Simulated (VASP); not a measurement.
# Rb3Cd (Fmm2) in VASP: single point with PBEsol

Aim: the single point of Rb3Cd with PBEsol.

Everything below comes from runs of VASP 6.6.1. Logs are shortened: lines on timing, memory, paths and dates and some standing lists are left out, and cuts for length are marked.

## 1. The cell of the first run

Symmetry: Fmm2, No. 42, orthorhombic system. The conventional cell has a = 9.035 Å, b = 9.147 Å, c = 13.204 Å, α = 90.00°, β = 90.00°, γ = 90.00°. Within 5.9 Å of Rb (site symmetry 2) lie 4 Cd at 4.48 to 4.74 Å and 8 Rb at 4.52 to 4.68 Å. Cd (site symmetry mm2) has 12 Rb at 4.48 to 4.74 Å within 5.9 Å.

## 2. Single point, PBEsol (strained and its atoms moved)

INCAR

```
PREC = Accurate
ENCUT = 520
EDIFF = 1E-6
ISMEAR = 0
SIGMA = 0.1
LREAL = False
LASPH = True
NELM = 100
ALGO = Normal
ISIF = 2
LWAVE = False
LCHARG = True
GGA = PS
LELF = True
LVHAR = True
NBANDS = 28
```

KPOINTS

```
regular mesh
0
Gamma
  8 8 8
```

POSCAR

```
Rb3Cd
1.0
   -3.2338316180      3.2338316180      6.6017581462
    3.2338316180     -3.2338316180      6.6017581462
    3.1941786151      3.1941786151     -6.6017581462
Rb Cd
3 1
Direct
    0.7485614183      0.2485614183      0.5000000000
    0.2485614183      0.7485614183      0.5000000000
    0.4905449097      0.4905449097      0.0000000000
    0.0123322538      0.0123322538      0.0000000000
```

Potentials or basis: VASP PAW PBE potentials, release 64 (Rb_sv, Cd).

Command:

```
$ cat potpaw_PBE.64/Rb_sv/POTCAR potpaw_PBE.64/Cd/POTCAR > POTCAR
$ mpirun -np 1 vasp_std > vasp.out
```

OUTCAR:

```text
PREC = Accurate
   ENCUT = 520
   EDIFF = 1E-6
   ISMEAR = 0
   LREAL = False
   LASPH = True
   NELM = 100
   ISIF = 2
   GGA = PS

 ion  position               nearest neighbor table
   1  0.749  0.249  0.500-   4 4.48   4 4.48   2 4.52   2 4.52   3 4.53   3 4.53   2 4.57   2 4.57
                             3 4.68   3 4.68   4 4.74   4 4.74
   2  0.249  0.749  0.500-   4 4.48   4 4.48   1 4.52   1 4.52   3 4.53   3 4.53   1 4.57   1 4.57
                             3 4.68   3 4.68   4 4.74   4 4.74
   3  0.491  0.491  0.000-   4 4.53   4 4.53   2 4.53   1 4.53   2 4.53   1 4.53   4 4.58   4 4.58
                             2 4.68   1 4.68   2 4.68   1 4.68
   4  0.012  0.012  0.000-   1 4.48   2 4.48   1 4.48   2 4.48   3 4.53   3 4.53   3 4.58   3 4.58
                             1 4.74   2 4.74   2 4.74   1 4.74

  LATTYP: Found a face centered orthorhombic cell.
 ALAT       =     9.0345014362
 B/A-ratio  =     1.0124141470
 C/A-ratio  =     1.4614548889

  Lattice vectors:

 A1 = (   3.2338316180,  -3.2338316180,  -6.6017581462)
 A2 = (   3.1941786151,   3.1941786151,  -6.6017581462)
 A3 = (   6.4280102331,  -0.0396530029,   0.0000000000)

Analysis of symmetry for initial positions (statically):
=====================================================================
 Subroutine PRICEL returns:
 Original cell was already a primitive cell.

 Routine SETGRP: Setting up the symmetry group for a
 face centered orthorhombic supercell.

 Subroutine GETGRP returns: Found  4 space group operations
 (whereof  4 operations were pure point group operations)
 out of a pool of  8 trial point group operations.

The static configuration has the point symmetry C_2v.

Analysis of symmetry for dynamics (positions and initial velocities):
=====================================================================
 Subroutine PRICEL returns:
 Original cell was already a primitive cell.

 Routine SETGRP: Setting up the symmetry group for a
 face centered orthorhombic supercell.

 Subroutine GETGRP returns: Found  4 space group operations
 (whereof  4 operations were pure point group operations)
 out of a pool of  8 trial point group operations.

The dynamic configuration has the point symmetry C_2v.

 Subroutine INISYM returns: Found  4 space group operations
 (whereof  4 operations are pure point group operations),
 and found     1 'primitive' translations

----------------------------------------------------------------------------------------

                                     Primitive cell

  volume of cell :     272.7697

  direct lattice vectors                    reciprocal lattice vectors
    -3.233831618  3.233831618  6.601758146     0.000959709  0.155575057  0.075737400
     3.233831618 -3.233831618  6.601758146     0.155575057  0.000959709  0.075737400
     3.194178615  3.194178615 -6.601758146     0.156534765  0.156534765  0.000000000

  length of vectors
     8.031098585  8.031098585  7.999297761     0.173033734  0.173033734  0.221373588

  position of ions in fractional coordinates (direct lattice)
     0.748561418  0.248561418  0.500000000
     0.248561418  0.748561418  0.500000000
     0.490544910  0.490544910  0.000000000
     0.012332254  0.012332254  0.000000000

  ion indices of the primitive-cell ions
   primitive index   ion index
                 1           1
                 2           2
                 3           3
                 4           4

----------------------------------------------------------------------------------------

 KPOINTS: regular mesh

Automatic generation of k-mesh.
 Grid dimensions read from file:
 generate k-points for:    8    8    8

 Generating k-lattice:

  Cartesian coordinates                     Fractional coordinates (reciprocal lattice)
     0.000119964  0.019446882  0.009467175     0.125000000 -0.000000000  0.000000000
     0.019446882  0.000119964  0.009467175    -0.000000000  0.125000000  0.000000000
     0.019566846  0.019566846  0.000000000     0.000000000  0.000000000  0.125000000

  Length of vectors
     0.021629217  0.021629217  0.027671699

  Shift w.r.t. Gamma in fractional coordinates (k-lattice)
     0.000000000  0.000000000  0.000000000

 Subroutine IBZKPT returns following result:
 ===========================================

 Found     95 irreducible k-points:

 Following reciprocal coordinates:
            Coordinates               Weight
  0.000000  0.000000  0.000000      1.000000
  0.125000  0.000000  0.000000      8.000000
  0.250000  0.000000  0.000000      8.000000
  0.375000  0.000000  0.000000      8.000000
  0.500000  0.000000  0.000000      4.000000
  0.125000  0.125000  0.000000      4.000000
[... 16 lines left out ...]
  0.125000  0.000000  0.125000      8.000000
  0.250000 -0.000000  0.125000      8.000000
 [... further k-points ...]
   k-points           NKPTS =     95   k-points in BZ     NKDIM =     95   number of bands    NBANDS=     28
   number of dos      NEDOS =    301   number of ions     NIONS =      4
   total plane-waves  NPLWV = 216000
   dimension x,y,z NGX =    60 NGY =   60 NGZ =   60
   dimension x,y,z NGXF=   120 NGYF=  120 NGZF=  120
   ions per type =               3   1
   NGX,Y,Z   is equivalent  to a cutoff of  12.42, 12.42, 12.47 a.u.
   NGXF,Y,Z  is equivalent  to a cutoff of  24.84, 24.84, 24.94 a.u.
 SYSTEM =  unknown system
   PREC   = accura    normal or accurate (medium, high low for compatibility)
   ISTART =      0    job   : 0-new  1-cont  2-samecut
   ICHARG =      2    charge: 1-file 2-atom 10-const
   ISPIN  =      1    spin polarized calculation?
   LNONCOLLINEAR =      F non collinear calculations
   LSORBIT =      F    spin-orbit coupling
   LASPH  =      T    aspherical Exc in radial PAW
   ENCUT  =  520.0 eV  38.22 Ry    6.18 a.u.  14.93 14.93 14.87*2*pi/ulx,y,z
   NELM   =    100;   NELMIN=  2; NELMDL= -5     # of ELM steps
   EDIFF  = 0.1E-05   stopping-criterion for ELM
   LREAL  =      F    real-space projection
   EDIFFG = 0.1E-04   stopping-criterion for IOM
   NSW    =      0    number of steps for IOM
   IBRION =     -1    ionic relax: 0-MD 1-quasi-New 2-CG
   NFREE  =      0    steps in history (QN), initial steepest desc. (CG)
   ISIF   =      2    stress and relaxation
   ISYM   =      2    0-nonsym 1-usesym 2-fastsym
   POTIM  = 0.5000    time-step for ionic-motion
   TEBEG  =    0.0;   TEEND  =   0.0 temperature during run
   PSTRESS=    0.0 pullay stress
   NELECT =      39.0000    total number of electrons
   NUPDOWN=      -1.0000    fix difference up-down
   EMIN   =  10.00;   EMAX   =-10.00  energy-range for DOS
   EFERMI =   0.00;   METHOD = LEGACY
   ISMEAR =     0;   SIGMA  =   0.10  broadening in eV -4-tet -1-fermi 0-gaus
   EFERMI_NEDOS =   21; number of points for ismear=-14 and -15
   IALGO  =     38    algorithm
   IMIX   =      4    mixing-type and parameters
     AMIX     =   0.40;   BMIX     =  1.00
     AMIX_MAG =   1.60;   BMIX_MAG =  1.00
  volume/ion in A,a.u.               =      68.19       460.19
  Fermi-wavevector in a.u.,A,eV,Ry     =   0.856047  1.617694  9.970574  0.732817
  Thomas-Fermi vector in A             =   1.972889
   LORBIT       =      0    0 simple, 1 ext, 2 COOP (PROOUT), +10 PAW based schemes
   GGA     = PS    functional components
   LHFCALC =     F    Hartree Fock is set to
   AEXX    =    0.0000 exact exchange contribution
   IVDW    =     0    specifies the selected vdW correction
   LEPSILON=     F    determine dielectric tensor
   LRPA    =     F    only Hartree local field effects (RPA)
 non-spin polarized calculation
 Gauss-broadening in eV      SIGMA  =   0.10
  energy-cutoff  :      520.00
  volume of cell :      272.77
 maximum number of plane-waves:      7388
   NGX = 29   NGY = 29   NGZ = 29

 number of electron      38.9999998 magnetization

 Free energy of the ion-electron system (eV)
  ---------------------------------------------------
  ext. energy  EPLUGINS =         0.00000000
  ---------------------------------------------------
  free energy    TOTEN  =        -3.79034429 eV

  energy without entropy =       -3.77597428  energy(sigma->0) =       -3.78315929

 E-fermi :   0.2368     XC(G=0):  -6.2623

 val. band max:        0.2345387993   @ k =   0.1250  -0.0000   0.3750
 cond. band min:       0.2384860991   @ k =  -0.1250  -0.3750   0.1250
 fundamental gap:      0.0039472998
 Fermi energy:         0.2368321506

 k-point     1 :       0.0000    0.0000    0.0000
  band No.  band energies     occupation
      1     -28.5663      2.00000
      2     -28.5490      2.00000
      3     -28.5410      2.00000
      4     -12.7535      2.00000
      5     -12.7223      2.00000
      6     -12.7095      2.00000
[... 20 lines left out ...]
     27       2.5662      0.00000
     28       2.5785      0.00000

 k-point     2 :       0.1250    0.0000    0.0000
  band No.  band energies     occupation
      1     -28.5660      2.00000
      2     -28.5489      2.00000
      3     -28.5414      2.00000
      4     -12.7543      2.00000
      5     -12.7167      2.00000
      6     -12.7050      2.00000
[... 20 lines left out ...]
     27       2.5434      0.00000
     28       2.5799      0.00000

 k-point     3 :       0.2500    0.0000    0.0000
  band No.  band energies     occupation
      1     -28.5651      2.00000
      2     -28.5485      2.00000
      3     -28.5426      2.00000
      4     -12.7520      2.00000
      5     -12.7057      2.00000
      6     -12.6962      2.00000
[... 20 lines left out ...]
     27       2.6335      0.00000
     28       2.9927      0.00000

 k-point     4 :       0.3750    0.0000    0.0000
  band No.  band energies     occupation
      1     -28.5642      2.00000
      2     -28.5477      2.00000
      3     -28.5443      2.00000
      4     -12.7453      2.00000
      5     -12.6951      2.00000
      6     -12.6906      2.00000
[... 578 lines left out ...]
     27       2.5997      0.00000
     28       2.7373      0.00000

 k-point    23 :       0.1250    0.0000    0.1250
  band No.  band energies     occupation
      1     -28.5651      2.00000
      2     -28.5481      2.00000
      3     -28.5430      2.00000
      4     -12.7593      2.00000
      5     -12.6969      2.00000
      6     -12.6859      2.00000
[... 20 lines left out ...]
     27       2.8567      0.00000
     28       3.0523      0.00000

 k-point    24 :       0.2500   -0.0000    0.1250
  band No.  band energies     occupation
      1     -28.5642      2.00000
      2     -28.5473      2.00000
      3     -28.5447      2.00000
      4     -12.7548      2.00000
      5     -12.6930      2.00000
      6     -12.6886      2.00000
[... 20 lines left out ...]
     27       2.9821      0.00000
     28       3.3036      0.00000

 [... further k-points ...]

------------------------ aborting loop because EDIFF is reached ----------------------------------------

  FORCE on cell =-STRESS in cart. coord.  units (eV):
  Direction    XX          YY          ZZ          XY          YZ          ZX
  --------------------------------------------------------------------------------------
  -------------------------------------------------------------------------------------
  Total       -0.8075447     -0.8075447     -0.9695522      0.0486808      0.0000000      0.0000000
  in kB       -4.7433037     -4.7433037     -5.6948930      0.2859384      0.0000000      0.0000000
  external PRESSURE =      -5.0605001 kB  Pullay stress =       0.0000000 kB

 VOLUME and BASIS-vectors are now :
 -----------------------------------------------------------------------------
  energy-cutoff  :      520.00
  volume of cell :      272.77
      direct lattice vectors                 reciprocal lattice vectors
    -3.233831618  3.233831618  6.601758146     0.000959709  0.155575057  0.075737400
     3.233831618 -3.233831618  6.601758146     0.155575057  0.000959709  0.075737400
     3.194178615  3.194178615 -6.601758146     0.156534765  0.156534765  0.000000000

 POSITION                                       TOTAL-FORCE (eV/Angst)
 -----------------------------------------------------------------------------------
     -0.01983      3.21401      3.28188        -0.000000     -0.000000     -0.040362
      3.21401     -0.01983      3.28188         0.000000      0.000000     -0.040362
      0.00000      0.00000      6.47692        -0.000000     -0.000000      0.091064
      0.00000      0.00000      0.16283         0.000000      0.000000     -0.010340
 -----------------------------------------------------------------------------------
    total drift:                               -0.000000     -0.000000     -0.000597

  FREE ENERGIE OF THE ION-ELECTRON SYSTEM (eV)
  ---------------------------------------------------
  free  energy   TOTEN  =        -3.7903442927 eV

  energy  without entropy=       -3.7759742809  energy(sigma->0) =       -3.78315929
```

Run time: 9.3 min. Hardware: 1 thread of Intel Xeon Platinum 8559C (Emerald Rapids), shared host; peak memory 0.92 GiB.

What came out:

```
Free energy            : -3.7903 eV
Pressure               : -0.5 GPa
Largest force          : 0.091 eV/Å
Band gap on the k mesh : zero (an odd number of electrons rules out a gap without spin polarisation)
```

Forces on the atoms (eV/Å):
```
Rb   0.000  0.000 -0.040
Rb   0.000  0.000 -0.040
Rb   0.000  0.000  0.091
Cd   0.000  0.000 -0.010
```

Caveat: the cell differs from its parent crystal (strained and its atoms moved); the PAW data sets were made with another functional, which shifts forces and pressure a little.
